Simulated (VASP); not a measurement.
Write the native input for VASP 6.6.1 that does the following.

| Item | Value |
| --- | --- |
| Task | work function |
| Functional | PBE |
| Potentials or basis | VASP PAW PBE potentials, release 64 (Au, Pd) |
| Cutoff | 520 eV |
| k mesh | 7 × 7 × 1 |
| Occupations | gaussian, width 0.05 eV |
| Spin | no spin polarisation |
| Dipole correction | yes |
| Further INCAR settings | ALGO = Normal; EDIFF = 1e-07 |

The structure of PdAu3 lies in POSCAR:

```
PdAu3
1.0
    4.0710825900      0.0000000000      0.0000000000
    0.0000000000      4.0710825900      0.0000000000
    0.0000000000      0.0000000000     25.1777064750
Au Pd
9 3
Direct
    0.0000000000      0.5000000000      0.2978825735
    0.5000000000      0.0000000000      0.2978825735
    0.5000000000      0.5000000000      0.3787295441
    0.0000000000      0.5000000000      0.4595765147
    0.5000000000      0.0000000000      0.4595765147
    0.5000000000      0.5000000000      0.5404234853
    0.0000000000      0.5000000000      0.6212704559
    0.5000000000      0.0000000000      0.6212704559
    0.5000000000      0.5000000000      0.7021174265
    0.0000000000      0.0000000000      0.3787295441
    0.0000000000      0.0000000000      0.5404234853
    0.0000000000      0.0000000000      0.7021174265
```

The cell isn't the ideal one: the (1 0 0) slab of PdAu3, cut from the database cell, not relaxed.

These files were run (other wordings do the same):

INCAR

```
ALGO     = Normal         # electronic algorithm
DIPOL    = 0.5 0.5 0.500
EDIFF    = 1E-7           # SCF threshold, eV
ENCUT    = 520            # plane-wave cutoff, eV
GGA      = PE             # functional
IDIPOL   = 3            
ISIF     = 2              # what is computed and relaxed
ISMEAR   = 0              # smearing method
LASPH    = T              # aspherical terms in the spheres
LCHARG   = T              # write CHGCAR
LDIPOL   = T            
LELF     = T              # ELF
LREAL    = F              # projectors in reciprocal space
LVACPOTAV= T            
LVHAR    = T            
LWAVE    = F              # write WAVECAR
NELM     = 80             # most SCF steps
PREC     = Accurate       # precision mode
SIGMA    = 0.05           # smearing width, eV
```

KPOINTS

```
k-points
0
Gamma
  7 7 1
```

Potentials or basis: VASP PAW PBE potentials, release 64 (Au, Pd).

Run with:

```sh
$ cat potpaw_PBE.64/Au/POTCAR potpaw_PBE.64/Pd/POTCAR > POTCAR
$ mpirun -np 1 vasp_std > vasp.out
```

It gave:

- Largest force: 0.203 eV/Å
- Band gap on the k mesh: none (metal or under the smearing width)
- Work function of the upper face: 5.23 eV
- Work function of the lower face: 5.15 eV

Run time: 15 min on 1 thread of Intel(R) Xeon(R) Platinum 8488C (Sapphire Rapids) (shared host), peak memory 0.56 GiB.
